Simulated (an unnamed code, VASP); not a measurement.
# TiAl2 in two plane-wave programs, part 2 of 3

Aim: how closely do two programs agree when they are given the same cell, functional and k mesh? Of the first pair: The structure shown is frame 20 of the unnamed code's trajectory.

VASP 6.6.1 and the unnamed code.

So far: Starting point; the unnamed code: dynamics, LDA.

### 3. VASP: single point, LDA, pair 1

Level of this step: LDA; plane waves and PAW (Ti_sv, Al) (VASP).

The same cell, functional (in two slightly different forms), mesh and smearing now go to VASP, with its own data sets.

Lines of VASP's logs that name or quote its potential files are left out.

The input, INCAR:

```
SYSTEM = TiAl2
PREC = Accurate
ENCUT = 400
EDIFF = 1E-06
NELM = 120
ISMEAR = -1
SIGMA = 0.05
LREAL = .FALSE.
ALGO = Normal
GGA = PW92
NBANDS = 96
LASPH = .TRUE.
LORBIT = 11
LWAVE = .FALSE.
LCHARG = .FALSE.
ISIF = 2
GGA_COMPAT = .FALSE.
KPAR = 4
```

The input, POSCAR:

```
TiAl2
1.0
   -1.9795500000     -6.0472000000      0.0000000000
    7.9182000000      0.0000000000      0.0000000000
    3.9591000000      0.0000000000      8.0630000000
Ti Al
8 16
Direct
    0.6971734026      0.1555109143      0.0009656455
    0.6925974004      0.6770039485      0.0045163091
    0.6873495171      0.4186971209      0.4982155525
    0.6856870949      0.9187591987      0.4977997023
    0.2975888014      0.3335757039      0.0035666625
    0.3221709221      0.8412920496      0.9888847823
    0.3038713785      0.5721529078      0.5022384968
    0.3126012039      0.0675121736      0.5024265162
    0.9975993848      0.1158109217      0.2479237257
    0.0203259360      0.6247161007      0.2504602505
    0.9950805331      0.3382329789      0.7552376287
    0.9966878886      0.8693147331      0.7534034478
    0.3679699696      0.9783655250      0.2443017487
    0.3663920492      0.4734853572      0.2433822399
    0.3595983265      0.2112161590      0.7642876101
    0.3307469573      0.7013225324      0.7468983009
    0.6632118997      0.3010269059      0.2535722436
    0.6669456939      0.7797143781      0.2484604986
    0.6287552917      0.5357601044      0.7496839886
    0.6438588107      0.0270146527      0.7477515813
    0.0012443776      0.9896071417      0.0041431229
    0.9977172906      0.4978399327      0.9999985117
    0.0071621577      0.2535308679      0.4905700112
    0.9992801627      0.7447050295      0.5088579933
```

The input, KPOINTS:

```
Automatic mesh
0
Gamma
4 2 2
0 0 0
```

Potentials, in the order of the species: Ti_sv and Al (LDA family, release 64).

Run with:

```console
mpirun -np 4 vasp_std
```

Numbers of over 12 decimals in the logs are rounded to 6 here.

The program printed:

```text
[banner, memory and clock lines left out]
running    4 mpi-ranks, on    1 nodes
 distrk:  each k-point on    1 cores,    4 groups
 distr:  one band on    1 cores,    1 groups

 POSCAR found type information on POSCAR TiAl
 POSCAR found :  2 types and      24 ions
|                                                                             |
|               ----> ADVICE to this user running VASP <----                  |
|                                                                             |
|     You have a (more or less) 'large supercell' and for larger cells it     |
|     might be more efficient to use real-space projection operators.         |
|     Therefore, try LREAL= Auto in the INCAR file.                           |
|     Mind: For very accurate calculation, you might also keep the            |
|     reciprocal projection scheme (i.e. LREAL=.FALSE.).                      |
|                                                                             |

|                                                                             |
|               ----> ADVICE to this user running VASP <----                  |
|                                                                             |
|     You enforced a specific xc type in the INCAR file but a different       |
|     [... a line on the potential file left out ...]
|     I HOPE YOU KNOW WHAT YOU ARE DOING!                                     |
|                                                                             |

 LDA part: xc-table for (Slater(with rela. corr.)+PW92), standard interpolation
|                                                                             |
|           W    W    AA    RRRRR   N    N  II  N    N   GGGG   !!!           |
|           W    W   A  A   R    R  NN   N  II  NN   N  G    G  !!!           |
|           W    W  A    A  R    R  N N  N  II  N N  N  G       !!!           |
|           W WW W  AAAAAA  RRRRR   N  N N  II  N  N N  G  GGG   !            |
|           WW  WW  A    A  R   R   N   NN  II  N   NN  G    G                |
|           W    W  A    A  R    R  N    N  II  N    N   GGGG   !!!           |
|                                                                             |
|     Your reciprocal lattice and k-lattice belong to different lattice       |
|     classes:                                                                |
|                                                                             |
|        The reciprocal lattice is base-centered monoclinic,                  |
|        whereas your k-lattice is body-centered orthorhombic.                |
|                                                                             |
|     Results are often still useful ...                                      |
|                                                                             |

 POSCAR, INCAR and KPOINTS ok, starting setup
 FFT: planning ... GRIDC
 FFT: planning ... GRID_SOFT
 FFT: planning ... GRID
 WAVECAR not read
 entering main loop
       N       E                     dE             d eps       ncg     rms          rms(c)
DAV:   1     0.138881601580E+04    0.13888E+04   -0.55469E+04  2336   0.127E+03
DAV:   2     0.384197650770E+02   -0.13504E+04   -0.13025E+04  2304   0.424E+02
DAV:   3    -0.134763120404E+03   -0.17318E+03   -0.16700E+03  3296   0.137E+02
DAV:   4    -0.158327173165E+03   -0.23564E+02   -0.23269E+02  3488   0.408E+01
DAV:   5    -0.160067175291E+03   -0.17400E+01   -0.17349E+01  3408   0.101E+01    0.294E+01
DAV:   6    -0.148802684412E+03    0.11264E+02   -0.16503E+02  3320   0.452E+01    0.137E+01
DAV:   7    -0.145659497677E+03    0.31432E+01   -0.46537E+01  3128   0.240E+01    0.777E+00
DAV:   8    -0.145406327560E+03    0.25317E+00   -0.39495E+00  3168   0.829E+00    0.583E+00
DAV:   9    -0.144924452670E+03    0.48187E+00   -0.19622E+00  3320   0.529E+00    0.178E+00
DAV:  10    -0.144992673632E+03   -0.68221E-01   -0.53869E-01  3440   0.450E+00    0.241E+00
DAV:  11    -0.144909891507E+03    0.82782E-01   -0.21306E-01  3176   0.226E+00    0.649E-01
DAV:  12    -0.144913492127E+03   -0.36006E-02   -0.35331E-02  3360   0.113E+00    0.513E-01
DAV:  13    -0.144911692907E+03    0.17992E-02   -0.13508E-02  3192   0.906E-01    0.197E-01
DAV:  14    -0.144911772727E+03   -0.79820E-04   -0.32767E-03  3296   0.347E-01    0.106E-01
DAV:  15    -0.144911707639E+03    0.65088E-04   -0.96805E-04  3160   0.279E-01    0.773E-02
DAV:  16    -0.144911642499E+03    0.65140E-04   -0.29717E-04  3232   0.121E-01    0.279E-02
DAV:  17    -0.144911648003E+03   -0.55036E-05   -0.80877E-05  3352   0.666E-02    0.251E-02
DAV:  18    -0.144911640005E+03    0.79985E-05   -0.29582E-05  3144   0.445E-02    0.603E-03
DAV:  19    -0.144911640091E+03   -0.86708E-07   -0.57313E-06  2800   0.134E-02
   1 F= -.14491164E+03 E0= -.14487507E+03  d E =-.731383E-01
```

OUTCAR, selected parts (step 3):

```text
ion  position               nearest neighbor table
   1  0.697  0.156  0.001-  21 2.65  11 2.68   9 2.70  22 2.79  18 2.79  15 2.80  13 2.80  20 2.82
                             6 2.89  19 2.98  17 3.02
   2  0.693  0.677  0.005-  21 2.64  18 2.69  12 2.74  22 2.75  14 2.76  17 2.79  20 2.79  10 2.81
                            19 2.89  16 3.02
   3  0.687  0.419  0.498-  17 2.71  24 2.75  23 2.76  18 2.78  11 2.79  14 2.83  10 2.84  20 2.87
                            19 2.90  15 2.92
   4  0.686  0.919  0.498-  24 2.73   9 2.76  23 2.78  12 2.79  20 2.80  13 2.81  19 2.82  18 2.87
                            17 2.89  16 2.94
   5  0.298  0.334  0.004-  22 2.61   9 2.68  11 2.73  14 2.76  16 2.77  21 2.79  13 2.82  15 2.83
                            19 2.86  17 2.99
   6  0.322  0.841  0.989-  15 2.68  21 2.70  12 2.74  20 2.75  10 2.79  22 2.83  16 2.85  14 2.87
                            13 2.89   1 2.89  18 2.96
   7  0.304  0.572  0.502-  10 2.66  23 2.67  24 2.72  16 2.77  11 2.78  19 2.80  14 2.87  15 2.88
                            13 2.96  18 3.00
   8  0.313  0.068  0.502-  24 2.69  23 2.75  12 2.78  16 2.79  13 2.80   9 2.80  20 2.82  17 2.92
                            14 2.97  15 2.98
   9  0.998  0.116  0.248-   5 2.68   1 2.70   4 2.76  21 2.78   8 2.80  23 2.82  18 2.83  24 2.84
                            22 2.86  13 2.90  17 2.95  14 3.05
  10  0.020  0.625  0.250-   7 2.66  23 2.76  21 2.79   6 2.79   2 2.81  22 2.81  14 2.83   3 2.84
                            17 2.84  18 2.87  24 2.90  13 2.96
  11  0.995  0.338  0.755-   1 2.68  21 2.69   5 2.73  23 2.76   7 2.78  15 2.78  20 2.78   3 2.79
                            22 2.98  16 2.98  24 2.99  19 3.17
  12  0.997  0.869  0.753-   6 2.74   2 2.74  24 2.78   8 2.78   4 2.79  22 2.80  21 2.80  16 2.86
                            20 2.87  23 2.90  19 2.94  15 2.99
  13  0.368  0.978  0.244-  17 2.69   8 2.80   1 2.80   4 2.81  18 2.81   5 2.82   6 2.89   9 2.90
                            21 2.95   7 2.96  10 2.96  24 3.09
  14  0.366  0.473  0.243-  18 2.59  17 2.62   2 2.76   5 2.76   3 2.83  10 2.83   7 2.87   6 2.87
                            23 2.95   8 2.97  22 2.97   9 3.05
  15  0.360  0.211  0.764-  19 2.57   6 2.68  20 2.71  11 2.78   1 2.80   5 2.83   7 2.88  21 2.91
                             3 2.92   8 2.98  12 2.99  23 3.07
  16  0.331  0.701  0.747-  19 2.61  20 2.73   5 2.77   7 2.77  24 2.78   8 2.79   6 2.85  12 2.86
                            22 2.87   4 2.94  11 2.98   2 3.02
  17  0.663  0.301  0.254-  14 2.62  13 2.69   3 2.71   2 2.79  23 2.83  10 2.84  22 2.88   4 2.89
                             8 2.92   9 2.95   5 2.99   1 3.02
  18  0.667  0.780  0.248-  14 2.59   2 2.69   3 2.78   1 2.79  13 2.81  21 2.82   9 2.83  10 2.87
                             4 2.87  24 2.91   6 2.96   7 3.00
  19  0.629  0.536  0.750-  15 2.57  16 2.61   7 2.80   4 2.82   5 2.86   2 2.89   3 2.90  12 2.94
                            24 2.97   1 2.98  22 3.01  11 3.17
  20  0.644  0.027  0.748-  15 2.71  16 2.73   6 2.75  11 2.78   2 2.79   4 2.80   8 2.82   1 2.82
                             3 2.87  12 2.87  21 2.99  23 3.02
  21  0.001  0.990  0.004-   2 2.64   1 2.65  11 2.69   6 2.70   9 2.78  10 2.79   5 2.79  12 2.80
                            18 2.82  15 2.91  13 2.95  20 2.99
  22  0.998  0.498  1.000-   5 2.61   2 2.75   1 2.79  12 2.80  10 2.81   6 2.83   9 2.86  16 2.87
                            17 2.88  14 2.97  11 2.98  19 3.01
  23  0.007  0.254  0.491-   7 2.67   8 2.75  11 2.76  10 2.76   3 2.76   4 2.78   9 2.82  17 2.83
                            12 2.90  14 2.95  20 3.02  15 3.07
  24  0.999  0.745  0.509-   8 2.69   7 2.72   4 2.73   3 2.75  16 2.78  12 2.78   9 2.84  10 2.90
                            18 2.91  19 2.97  11 2.99  13 3.09

  LATTYP: Found a base centered monoclinic cell.
 ALAT       =     7.9182000000
 B/A-ratio  =     2.0365739688
 C/A-ratio  =     0.8035865356
 COS(beta)  =    -0.3111052624

 Subroutine GETGRP returns: Found  1 space group operations
 (whereof  1 operations were pure point group operations)

The static configuration has the point symmetry C_1 .

 Found     12 irreducible k-points:

   k-points           NKPTS =     12   k-points in BZ     NKDIM =     12   number of bands    NBANDS=     96

   dimension x,y,z NGX =    42 NGY =   54 NGZ =   60
   dimension x,y,z NGXF=    84 NGYF=  108 NGZF=  120

   ENCUT  =  400.0 eV  29.40 Ry    5.42 a.u.  10.38 12.91 14.65*2*pi/ulx,y,z

   NELECT =     144.0000    total number of electrons

 k-points in reciprocal lattice and weights: Automatic mesh
   0.00000000  0.00000000  0.00000000       0.062
   0.25000000  0.00000000  0.00000000       0.125
   0.50000000  0.00000000  0.00000000       0.062
   0.00000000  0.50000000 -0.00000000       0.062
   0.00000000  0.50000000  0.50000000       0.062
   0.25000000  0.50000000 -0.00000000       0.125
  -0.25000000  0.50000000  0.50000000       0.125
   0.50000000  0.50000000 -0.00000000       0.062
   0.50000000  0.50000000  0.50000000       0.062
   0.00000000  0.00000000  0.50000000       0.062
   0.25000000  0.00000000  0.50000000       0.125
   0.50000000  0.00000000  0.50000000       0.062

 average (electrostatic) potential at core
       1 -72.5033       2 -72.4667       3 -72.5639       4 -72.5577       5 -72.4823
       6 -72.4938       7 -72.5044       8 -72.5625       9 -69.9489      10 -70.0122
      11 -69.9671      12 -70.0047      13 -69.9364      14 -69.9110      15 -69.9174
      16 -69.9286      17 -69.9930      18 -69.9130      19 -69.9554      20 -69.8751
      21 -69.9180      22 -70.0087      23 -70.0266      24 -69.9697

 E-fermi :   8.1846

 k-point     1 :       0.0000    0.0000    0.0000
  band No.  band energies     occupation
    ...
     70       7.6844      1.99991
     71       7.9021      1.99299
     72       7.9795      1.96748
     73       8.0126      1.93794
     74       8.2345      0.53851
     75       8.4703      0.00658
     76       8.5390      0.00167
     77       8.7948      0.00001
     78       8.9240      0.00000
     79       9.0591      0.00000
    ...

 k-point     2 :       0.2500    0.0000    0.0000
  band No.  band energies     occupation
    ...
     67       7.3731      2.00000
     68       7.4177      2.00000
     69       7.5059      2.00000
     70       7.5333      2.00000
     71       7.8214      1.99860
     72       8.3978      0.02773
     73       8.4544      0.00904
     74       8.5205      0.00242
     75       8.6787      0.00010
     76       8.6919      0.00008
    ...

 k-point     3 :       0.5000    0.0000    0.0000
  band No.  band energies     occupation
    ...
     69       7.4888      2.00000
     70       7.5414      1.99999
     71       7.9574      1.97897
     72       8.0075      1.94371
     73       8.2271      0.59936
     74       8.3616      0.05638
     75       8.7611      0.00002
     76       8.9494      0.00000
     77       9.1996      0.00000
     78       9.2586      0.00000
    ...

  Total      -13.4156609    -11.4913928    -16.1234680      0.4064694     -0.0495661     -0.0178448
  in kB      -55.6730732    -47.6876358    -66.9100851      1.6867896     -0.2056921     -0.0740534
  external PRESSURE =     -56.7569314 kB  Pullay stress =       0.0000000 kB

  energy-cutoff  :      400.00
  volume of cell :      386.08
      direct lattice vectors                 reciprocal lattice vectors
    -1.979550000 -6.047200000  0.000000000     0.000000000 -0.165365789  0.000000000
     7.918200000  0.000000000  0.000000000     0.126291329 -0.041341447 -0.062011658
     3.959100000  0.000000000  8.063000000     0.000000000  0.000000000  0.124023316

 POSITION                                       TOTAL-FORCE (eV/Angst)
 -----------------------------------------------------------------------------------
     -0.14490     -4.21595      0.00779         0.747053      0.252386      0.014158
      4.00750     -4.18827      0.03642        -0.596440      0.050368     -0.354601
      3.92717     -4.15654      4.01711         0.183229     -0.268215      0.358715
      7.88841     -4.14649      4.01376         0.102669     -0.220591     -0.095515
      2.06635     -1.79958      0.02876        -0.795980     -0.652034     -0.220181
      9.93886     -1.94823      7.97338        -0.694110      0.448293      0.742896
      5.91730     -1.83757      4.04955         0.004956     -0.477063      0.061735
      1.90492     -1.89036      4.05107         0.467206      0.012369     -0.091348
     -0.07623     -6.03268      1.99901         0.233387     -0.197691      0.331514
      5.89799     -0.12292      2.01946         0.262245      0.325388     -0.144591
      3.69845     -6.01745      6.08948         0.986878     -0.029780     -0.423275
      7.89321     -6.02717      6.07469         0.171427      0.060944     -0.269144
      7.98569     -2.22519      1.96980        -0.492339      0.327849      0.120900
      3.98744     -2.21565      1.96239        -0.135417      0.754196      0.314840
      3.98650     -2.17456      6.16245        -0.318880      0.307837     -0.677479
      7.85553     -2.00009      6.02224         0.288473     -0.207250      0.240052
      2.07465     -4.01057      2.04455        -0.741212      0.143561     -0.305057
      5.83736     -4.03315      2.00334         0.726642      0.275700      0.325260
      5.96568     -3.80221      6.04470        -0.093704     -0.868141      0.197038
      1.89978     -3.89354      6.02912         0.082342     -0.191799     -0.118725
      7.84985     -0.00753      0.03341         0.096664     -0.424227      0.040222
      5.92606     -6.03340      8.06299         0.172191      0.241933     -0.086714
      3.93555     -0.04331      3.95547        -0.322792      0.131901      0.253740
      5.93322     -6.04285      4.10292        -0.334488      0.204069     -0.214443
 -----------------------------------------------------------------------------------
    total drift:                               -0.000139     -0.000323     -0.000066

  FREE ENERGIE OF THE ION-ELECTRON SYSTEM (eV)
  ---------------------------------------------------
  free  energy   TOTEN  =      -144.9116400913 eV

  energy  without entropy=     -144.8385018336  energy(sigma->0) =     -144.87507096

 total charge
# of ion       s       p       d       tot
------------------------------------------
    1        2.177   6.112   2.031  10.321
    2        2.180   6.115   2.039  10.334
    3        2.175   6.105   2.011  10.291
    4        2.176   6.107   2.009  10.292
    5        2.174   6.112   2.038  10.324
    6        2.182   6.112   2.028  10.323
    7        2.176   6.110   2.023  10.309
    8        2.175   6.104   2.010  10.289
    9        0.431   0.410   0.000   0.841
   10        0.428   0.411   0.000   0.839
   11        0.433   0.409   0.000   0.842
   12        0.428   0.407   0.000   0.835
   13        0.421   0.401   0.000   0.822
   14        0.420   0.417   0.000   0.836
   15        0.421   0.415   0.000   0.836
   16        0.419   0.415   0.000   0.834
   17        0.418   0.410   0.000   0.828
   18        0.421   0.416   0.000   0.837
   19        0.419   0.408   0.000   0.827
   20        0.421   0.415   0.000   0.836
   21        0.437   0.421   0.000   0.857
   22        0.435   0.398   0.000   0.833
   23        0.435   0.401   0.000   0.836
   24        0.437   0.400   0.000   0.837
--------------------------------------------------
tot         24.240  55.429  16.189  95.858

[... 3 further parts left out ...]
```

The run ends at a pressure of -5.68 GPa, with forces up to 1.1 eV/Å.

### 4. Differences

Known differences besides the potentials themselves: the cutoff is 420 eV in the unnamed code and 400 eV in VASP; VASP's log shows a relativistic correction to its local exchange, the unnamed code's none. Total energies have different zeros and are not compared.

Forces on 8 of the 24 atoms, those with the largest forces and the largest differences (eV/Å; atoms numbered as in POSCAR):

```
atom         unnamed x, y, z            VASP x, y, z
 Ti5  -0.794, -0.652, -0.221  -0.796, -0.652, -0.220
 Ti6    -0.693, 0.446, 0.740    -0.694, 0.448, 0.743
Al11   0.984, -0.030, -0.422   0.987, -0.030, -0.423
Al14    -0.135, 0.744, 0.313    -0.135, 0.754, 0.315
Al15   -0.317, 0.301, -0.675   -0.319, 0.308, -0.677
Al17   -0.738, 0.149, -0.302   -0.741, 0.144, -0.305
Al18     0.724, 0.280, 0.323     0.727, 0.276, 0.325
Al19   -0.093, -0.859, 0.195   -0.094, -0.868, 0.197
```

The forces differ by 2.8 meV/Å r.m.s., which is 0.7 % of the r.m.s. force of 0.385 eV/Å (both taken over all components).

### 5. The unnamed code: dynamics, LDA

One frame of this run of dynamics is then solved in both programs, so the motion causes no difference.

The structure compared here is frame 40 of the unnamed code's trajectory.

This is the run of step 2 again, met here at its other cell.

(Part 2 of 3 ends here.)

[Lines on the potential files, build, host, timing and source positions are cut from VASP's logs without a mark.]

[Logs are printed without paths, hosts, clocks, repeated set-up lines and the standing remarks that a program may print on its own settings, such as how far it seeks lower states.]

[Hosts, paths, dates, database ids (printed as entryN), source tags and the programs' standing remarks are cut or masked in the printed files.]

[VASP runs that did not converge can be left out without a line of their own.]
